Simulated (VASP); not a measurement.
# Mn3Al (Fm-3m) in VASP: relaxation of cell and atoms with r2SCAN

Aim: the relaxation of cell and atoms of Mn3Al with r2SCAN.

Everything below comes from runs of VASP 6.6.1. Logs are shortened: lines on timing, memory, paths and dates and some standing lists are left out, and cuts for length are marked.

## 1. The cell of the first run

The structure is cubic, space group Fm-3m (No. 225). Conventional cell: a = 5.716 Å, b = 5.716 Å, c = 5.716 Å, α = 90.00°, β = 90.00°, γ = 90.00°. Within 3.3 Å of Mn (site symmetry -43m) lie 4 Al at 2.48 Å and 10 Mn at 2.48 to 2.86 Å. Within 3.3 Å of Mn (site symmetry m-3m) lie 8 Mn at 2.48 Å and 6 Al at 2.86 Å. Within 3.3 Å of Al (site symmetry m-3m) lie 14 Mn at 2.48 to 2.86 Å.

## 2. Relaxation of cell and atoms, r2SCAN, collinear spin, ferromagnetic start

POSCAR

```
Mn3Al
1.0
    0.0000000000      2.8580280000      2.8580280000
    2.8580280000      0.0000000000      2.8580280000
    2.8580280000      2.8580280000      0.0000000000
Mn Al
3 1
Direct
    0.7500000000      0.7500000000      0.7500000000
    0.2500000000      0.2500000000      0.2500000000
    0.0000000000      0.0000000000      0.0000000000
    0.5000000000      0.5000000000      0.5000000000
```

INCAR.step1

```
PREC = Accurate ; ENCUT = 550
ISMEAR = 0 ; SIGMA = 0.1
LREAL = False ; LASPH = True
NELM = 200 ; ISPIN = 2
MAGMOM = 3.23 3.23 0.23 0 ; LMAXMIX = 4
GGA = PE ; ALGO = Normal
EDIFF = 1E-5 ; LWAVE = True
LCHARG = False ; GGA_COMPAT = False
IBRION = 2 ; ISIF = 3
EDIFFG = -0.005 ; NELMIN = 4
NSW = 100
```

INCAR.step2

```
PREC = Accurate ; ENCUT = 550
EDIFF = 1E-7 ; ISMEAR = 0
SIGMA = 0.1 ; LREAL = False
LASPH = True ; NELM = 200
ALGO = Normal ; ISIF = 3
LWAVE = False ; LCHARG = False
ISPIN = 2 ; MAGMOM = 3.23 3.23 0.23 0
LORBIT = 11 ; LMAXMIX = 4
METAGGA = R2SCAN ; LMIXTAU = True
IBRION = 2 ; NSW = 100
EDIFFG = -0.05 ; ISTART = 1
GGA_COMPAT = False ; NELMIN = 4
```

KPOINTS

```
regular mesh
0
Gamma
  6 6 6
```

Potentials or basis: VASP PAW PBE potentials, release 64 (Mn_pv, Al).

Run with:

```
$ cat potpaw_PBE.64/Mn_pv/POTCAR potpaw_PBE.64/Al/POTCAR > POTCAR
$ cp INCAR.step1 INCAR
$ mpirun -np 1 vasp_std > vasp.out
$ cp INCAR.step2 INCAR
$ mpirun -np 1 vasp_std > vasp.out
```

OUTCAR:

```text
PREC = Accurate
   ENCUT = 550
   EDIFF = 1E-7
   ISMEAR = 0
   LREAL = False
   LASPH = True
   NELM = 200
   ISIF = 3
   ISPIN = 2
   LORBIT = 11
   METAGGA = R2SCAN
   IBRION = 2
   NSW = 100
   EDIFFG = -0.05
   ISTART = 1
   NELMIN = 4

 ion  position               nearest neighbor table
   1  0.750  0.750  0.750-   4 2.48   4 2.48   3 2.48   3 2.48   4 2.48   3 2.48   4 2.48   3 2.48
                             2 2.86   2 2.86   2 2.86   2 2.86   2 2.86   2 2.86
   2  0.250  0.250  0.250-   3 2.48   3 2.48   4 2.48   4 2.48   4 2.48   4 2.48   3 2.48   3 2.48
                             1 2.86   1 2.86   1 2.86   1 2.86   1 2.86   1 2.86
   3  0.000  0.000  0.000-   1 2.48   1 2.48   2 2.48   2 2.48   2 2.48   2 2.48   1 2.48   1 2.48
                             4 2.86   4 2.86   4 2.86   4 2.86   4 2.86   4 2.86
   4  0.500  0.500  0.500-   2 2.48   2 2.48   1 2.48   1 2.48   2 2.48   1 2.48   2 2.48   1 2.48
                             3 2.86   3 2.86   3 2.86   3 2.86   3 2.86   3 2.86

  LATTYP: Found a face centered cubic cell.
 ALAT       =     5.7160560000

  Lattice vectors:

 A1 = (   0.0000000000,   2.8580280000,   2.8580280000)
 A2 = (   2.8580280000,   0.0000000000,   2.8580280000)
 A3 = (   2.8580280000,   2.8580280000,   0.0000000000)

Analysis of symmetry for initial positions (statically):
=====================================================================
 Subroutine PRICEL returns:
 Original cell was already a primitive cell.

 Routine SETGRP: Setting up the symmetry group for a
 face centered cubic supercell.

 Subroutine GETGRP returns: Found 48 space group operations
 (whereof 48 operations were pure point group operations)
 out of a pool of 48 trial point group operations.

The static configuration has the point symmetry O_h .

Analysis of symmetry for dynamics (positions and initial velocities):
=====================================================================
 Subroutine PRICEL returns:
 Original cell was already a primitive cell.

 Routine SETGRP: Setting up the symmetry group for a
 face centered cubic supercell.

 Subroutine GETGRP returns: Found 48 space group operations
 (whereof 48 operations were pure point group operations)
 out of a pool of 48 trial point group operations.

The dynamic configuration has the point symmetry O_h .

Analysis of structural, dynamic, and magnetic symmetry:
=====================================================================
 Subroutine PRICEL returns:
 Original cell was already a primitive cell.

 Routine SETGRP: Setting up the symmetry group for a
 face centered cubic supercell.

 Subroutine GETGRP returns: Found 48 space group operations
 (whereof 48 operations were pure point group operations)
 out of a pool of 48 trial point group operations.

The overall configuration has the point symmetry O_h .

 Subroutine INISYM returns: Found 48 space group operations
 (whereof 48 operations are pure point group operations),
 and found     1 'primitive' translations

----------------------------------------------------------------------------------------

                                     Primitive cell

  volume of cell :      46.6906

  direct lattice vectors                    reciprocal lattice vectors
     0.000000000  2.858028000  2.858028000    -0.174945802  0.174945802  0.174945802
     2.858028000  0.000000000  2.858028000     0.174945802 -0.174945802  0.174945802
     2.858028000  2.858028000  0.000000000     0.174945802  0.174945802 -0.174945802

  length of vectors
     4.041861959  4.041861959  4.041861959     0.303015017  0.303015017  0.303015017

  position of ions in fractional coordinates (direct lattice)
     0.750000000  0.750000000  0.750000000
     0.250000000  0.250000000  0.250000000
     0.000000000  0.000000000  0.000000000
     0.500000000  0.500000000  0.500000000

  ion indices of the primitive-cell ions
   primitive index   ion index
                 1           1
                 2           2
                 3           3
                 4           4

----------------------------------------------------------------------------------------

 KPOINTS: regular mesh

Automatic generation of k-mesh.
 Grid dimensions read from file:
 generate k-points for:    6    6    6

 Generating k-lattice:

  Cartesian coordinates                     Fractional coordinates (reciprocal lattice)
    -0.029157634  0.029157634  0.029157634     0.166666667  0.000000000  0.000000000
     0.029157634 -0.029157634  0.029157634     0.000000000  0.166666667  0.000000000
     0.029157634  0.029157634 -0.029157634     0.000000000  0.000000000  0.166666667

  Length of vectors
     0.050502503  0.050502503  0.050502503

  Shift w.r.t. Gamma in fractional coordinates (k-lattice)
     0.000000000  0.000000000  0.000000000

 Subroutine IBZKPT returns following result:
 ===========================================

 Found     16 irreducible k-points:

 Following reciprocal coordinates:
            Coordinates               Weight
  0.000000  0.000000  0.000000      1.000000
  0.166667  0.000000  0.000000      8.000000
  0.333333  0.000000  0.000000      8.000000
  0.500000  0.000000  0.000000      4.000000
  0.166667  0.166667  0.000000      6.000000
  0.333333  0.166667  0.000000     24.000000
[... 8 lines left out ...]
 -0.333333  0.333333  0.166667     24.000000
 -0.333333  0.500000  0.166667     12.000000
   k-points           NKPTS =     16   k-points in BZ     NKDIM =     16   number of bands    NBANDS=     28
   number of dos      NEDOS =    301   number of ions     NIONS =      4
   total plane-waves  NPLWV =  32768
   dimension x,y,z NGX =    32 NGY =   32 NGZ =   32
   dimension x,y,z NGXF=    64 NGYF=   64 NGZF=   64
   ions per type =               3   1
   NGX,Y,Z   is equivalent  to a cutoff of  13.16, 13.16, 13.16 a.u.
   NGXF,Y,Z  is equivalent  to a cutoff of  26.32, 26.32, 26.32 a.u.
 SYSTEM =  unknown system
   PREC   = accura    normal or accurate (medium, high low for compatibility)
   ISTART =      1    job   : 0-new  1-cont  2-samecut
   ICHARG =      0    charge: 1-file 2-atom 10-const
   ISPIN  =      2    spin polarized calculation?
   LNONCOLLINEAR =      F non collinear calculations
   LSORBIT =      F    spin-orbit coupling
   LASPH  =      T    aspherical Exc in radial PAW
   ENCUT  =  550.0 eV  40.42 Ry    6.36 a.u.   7.73  7.73  7.73*2*pi/ulx,y,z
   NELM   =    200;   NELMIN=  4; NELMDL=  0     # of ELM steps
   EDIFF  = 0.1E-06   stopping-criterion for ELM
   LREAL  =      F    real-space projection
   EDIFFG = -.5E-01   stopping-criterion for IOM
   NSW    =    100    number of steps for IOM
   IBRION =      2    ionic relax: 0-MD 1-quasi-New 2-CG
   NFREE  =      1    steps in history (QN), initial steepest desc. (CG)
   ISIF   =      3    stress and relaxation
   ISYM   =      2    0-nonsym 1-usesym 2-fastsym
   POTIM  = 0.5000    time-step for ionic-motion
   TEBEG  =    0.0;   TEEND  =   0.0 temperature during run
   PSTRESS=    0.0 pullay stress
   NELECT =      42.0000    total number of electrons
   NUPDOWN=      -1.0000    fix difference up-down
   EMIN   =  10.00;   EMAX   =-10.00  energy-range for DOS
   EFERMI =   0.00;   METHOD = LEGACY
   ISMEAR =     0;   SIGMA  =   0.10  broadening in eV -4-tet -1-fermi 0-gaus
   EFERMI_NEDOS =   21; number of points for ismear=-14 and -15
   IALGO  =     38    algorithm
   IMIX   =      4    mixing-type and parameters
     AMIX     =   0.40;   BMIX     =  1.00
     AMIX_MAG =   1.60;   BMIX_MAG =  1.00
  volume/ion in A,a.u.               =      11.67        78.77
  Fermi-wavevector in a.u.,A,eV,Ry     =   1.580331  2.986393 33.979826  2.497447
  Thomas-Fermi vector in A             =   2.680575
   LORBIT       =     11    0 simple, 1 ext, 2 COOP (PROOUT), +10 PAW based schemes
   METAGGA = R2SCAN    functional components
   LHFCALC =     F    Hartree Fock is set to
   AEXX    =    0.0000 exact exchange contribution
   IVDW    =     0    specifies the selected vdW correction
   LEPSILON=     F    determine dielectric tensor
   LRPA    =     F    only Hartree local field effects (RPA)
 conjugate gradient relaxation of ions
 spin polarized calculation
 Gauss-broadening in eV      SIGMA  =   0.10
  energy-cutoff  :      550.00
  volume of cell :       46.69
 maximum number of plane-waves:      1381
   NGX = 15   NGY = 15   NGZ = 15

--------------------------------------- Ionic step        1  -------------------------------------------

 number of electron      41.9999992 magnetization       6.0045798

 Free energy of the ion-electron system (eV)
  ---------------------------------------------------
  ext. energy  EPLUGINS =         0.00000000
  ---------------------------------------------------
  free energy    TOTEN  =       -51.13362476 eV

  energy without entropy =      -51.12651922  energy(sigma->0) =      -51.13007199

 E-fermi :  10.2109     XC(G=0): -14.0979

 val. band max:       10.1773503664   @ k =   0.3333   0.3333   0.0000
 cond. band min:      10.2620397647   @ k =   0.5000   0.3333   0.0000
 fundamental gap:      0.0846893984
 Fermi energy:        10.2109045267

 spin component 1

 k-point     1 :       0.0000    0.0000    0.0000
  band No.  band energies     occupation
      1     -41.5079      1.00000
      2     -41.5079      1.00000
      3     -41.5079      1.00000
      4     -41.4386      1.00000
      5     -41.4386      1.00000
      6     -41.4386      1.00000
[... 1057 lines left out ...]
  energy  without entropy=      -51.3508674049  energy(sigma->0) =      -51.35458732

--------------------------------------- Ionic step        3  -------------------------------------------

 number of electron      41.9999969 magnetization       6.2482431

 Free energy of the ion-electron system (eV)
  ---------------------------------------------------
  ext. energy  EPLUGINS =         0.00000000
  ---------------------------------------------------
  free energy    TOTEN  =       -51.42849570 eV

  energy without entropy =      -51.42240401  energy(sigma->0) =      -51.42544986

 E-fermi :   8.8465     XC(G=0): -13.3770

 val. band max:        8.8251919530   @ k =  -0.3333   0.3333   0.0000
 cond. band min:       8.9413340075   @ k =   0.5000   0.5000   0.0000
 fundamental gap:      0.1161420545
 Fermi energy:         8.8465198281

 spin component 1

 k-point     1 :       0.0000    0.0000    0.0000
  band No.  band energies     occupation
      1     -43.1247      1.00000
      2     -43.1247      1.00000
      3     -43.1247      1.00000
      4     -43.0780      1.00000
      5     -43.0780      1.00000
      6     -43.0780      1.00000
[... 1015 lines left out ...]
  FREE ENERGIE OF THE ION-ELECTRON SYSTEM (eV)
  ---------------------------------------------------
  free  energy   TOTEN  =       -51.4284957030 eV

  energy  without entropy=      -51.4224040148  energy(sigma->0) =      -51.42544986

 reached required accuracy - stopping structural energy minimisation

 total charge

# of ion       s       p       d       tot
------------------------------------------
    1        0.371   6.313   5.011  11.695
    2        0.371   6.313   5.011  11.695
    3        0.374   6.315   5.055  11.744
    4        0.408   0.443   0.000   0.851
--------------------------------------------------
tot          1.523  19.385  15.078  35.986

 magnetization (x)

# of ion       s       p       d       tot
------------------------------------------
    1        0.033   0.009   3.331   3.373
    2        0.033   0.009   3.331   3.373
    3       -0.054  -0.059  -0.225  -0.338
    4       -0.016  -0.057   0.000  -0.074
--------------------------------------------------
tot         -0.005  -0.098   6.436   6.334
```

It took 21 min on 1 thread of Intel Xeon Platinum 8488C (Sapphire Rapids), shared host; peak memory 0.24 GiB.

What came out:

| Item | Value |
| --- | --- |
| Free energy | -51.4285 eV |
| Relaxed volume | 13.15 Å³/atom |
| Relaxed cell | a = 4.206 Å, b = 4.206 Å, c = 4.206 Å, α = 60.00°, β = 60.00°, γ = 60.00° |
| Space group after relaxing (to 0.05 Å) | Fm-3m (No. 225) |
| Energy gained by relaxing | 73.7 meV/atom |
| Ionic steps | 3 |
| Pressure after relaxing | -0.1 GPa |
| Net moment | 6.25 μB per cell |
| Site moments | Mn +3.37, -0.34; Al -0.07 μB |
| Valence electrons inside the program's atomic spheres | Mn 11.70, 11.74; Al 0.85 |

Step by step:
```csv
step,energy change (eV),largest force (eV/Å),pressure (GPa),volume (Å³)
1,0.0000,0.0000,17.98,46.69
2,-0.2247,0.0000,-6.05,56.11
3,-0.2949,0.0000,-0.06,52.60
```

Final structure:
```yaml
crystal:
  lattice:
    - [0.00000, 2.97392, 2.97392]
    - [2.97392, 0.00000, 2.97392]
    - [2.97392, 2.97392, 0.00000]
  atoms:
    - { symbol: Mn, position: [0.75000, 0.75000, 0.75000] }
    - { symbol: Mn, position: [0.25000, 0.25000, 0.25000] }
    - { symbol: Mn, position: [0.00000, 0.00000, 0.00000] }
    - { symbol: Al, position: [0.50000, 0.50000, 0.50000] }
```

Caveat: the PAW data sets were made with another functional, which shifts forces and pressure a little.
